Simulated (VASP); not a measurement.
Write the native input for VASP 6.6.1 that does the following.

- Task: relaxation of volume and atoms at fixed shape
- Functional: r2SCAN
- Potentials or basis: VASP PAW PBE potentials, release 64 (Pt, Pb_d)
- Cutoff: 600 eV
- k mesh: 6 × 6 × 6
- Occupations: fermi-dirac, width 0.1 eV
- Spin: no spin polarisation
- Dipole correction: no
- Further INCAR settings: ALGO = Normal; EDIFF = 1e-06; IBRION = 2; EDIFFG = -0.01; NSW = 80; ISIF = 8

The system is Pt3Pb.

```xyz
4
Lattice="4.0580 0.0000 0.0000 0.0000 4.0580 0.0000 0.0000 0.0000 4.0580" Properties=species:S:1:pos:R:3 pbc="T T T"
Pt    0.0000    2.0290    2.0290
Pt    2.0290    0.0000    2.0290
Pt    2.0290    2.0290    0.0000
Pb    0.0000    0.0000    0.0000
```

The input as run:

POSCAR

```
Pt3Pb
1.0
    4.0580000000      0.0000000000      0.0000000000
    0.0000000000      4.0580000000      0.0000000000
    0.0000000000      0.0000000000      4.0580000000
Pt Pb
3 1
Direct
    0.0000000000      0.5000000000      0.5000000000
    0.5000000000      0.0000000000      0.5000000000
    0.5000000000      0.5000000000      0.0000000000
    0.0000000000      0.0000000000      0.0000000000
```

INCAR.step1

```
PREC = Accurate ; ENCUT = 600
ISMEAR = -1 ; SIGMA = 0.1
LREAL = False ; LASPH = True
NELM = 80 ; GGA = PE
ALGO = Normal ; EDIFF = 1E-4
LWAVE = True ; LCHARG = False
```

INCAR.step2

```
PREC = Accurate ; ENCUT = 600
EDIFF = 1E-6 ; ISMEAR = -1
SIGMA = 0.1 ; LREAL = False
LASPH = True ; NELM = 80
ALGO = Normal ; ISIF = 8
LWAVE = False ; LCHARG = False
METAGGA = R2SCAN ; LMIXTAU = True
IBRION = 2 ; NSW = 80
EDIFFG = -0.01 ; ISTART = 1
```

KPOINTS

```
Automatic mesh
0
Gamma
  6 6 6
```

Potentials or basis: VASP PAW PBE potentials, release 64 (Pt, Pb_d).

Launch:

```sh
$ cat potpaw_PBE.64/Pt/POTCAR potpaw_PBE.64/Pb_d/POTCAR > POTCAR
$ cp INCAR.step1 INCAR
$ mpirun -np 1 vasp_std > vasp.out
$ cp INCAR.step2 INCAR
$ mpirun -np 1 vasp_std > vasp.out
```

It gave:

```
Relaxed volume                         : 17.21 Å³/atom
Relaxed cell                           : a = 4.099 Å, b = 4.099 Å, c = 4.099 Å, α = 90.00°, β = 90.00°, γ = 90.00°
Space group after relaxing (to 0.05 Å) : Pm-3m (No. 221)
Energy gained by relaxing              : 9.5 meV/atom
Ionic steps                            : 4
Pressure after relaxing                : 0.0 GPa
Band gap on the k mesh                 : zero (band 22 reaches 10.75 eV, above the bottom of band 23 at 10.30 eV)
```

Caveat: the PAW data sets were made with another functional, which shifts forces and pressure a little; spin-orbit coupling is left out, which moves the levels of the heavy elements.

Run time: 2.3 min on 1 thread of Intel(R) Xeon(R) 6975P-C (Granite Rapids) (shared host), peak memory 0.22 GiB.
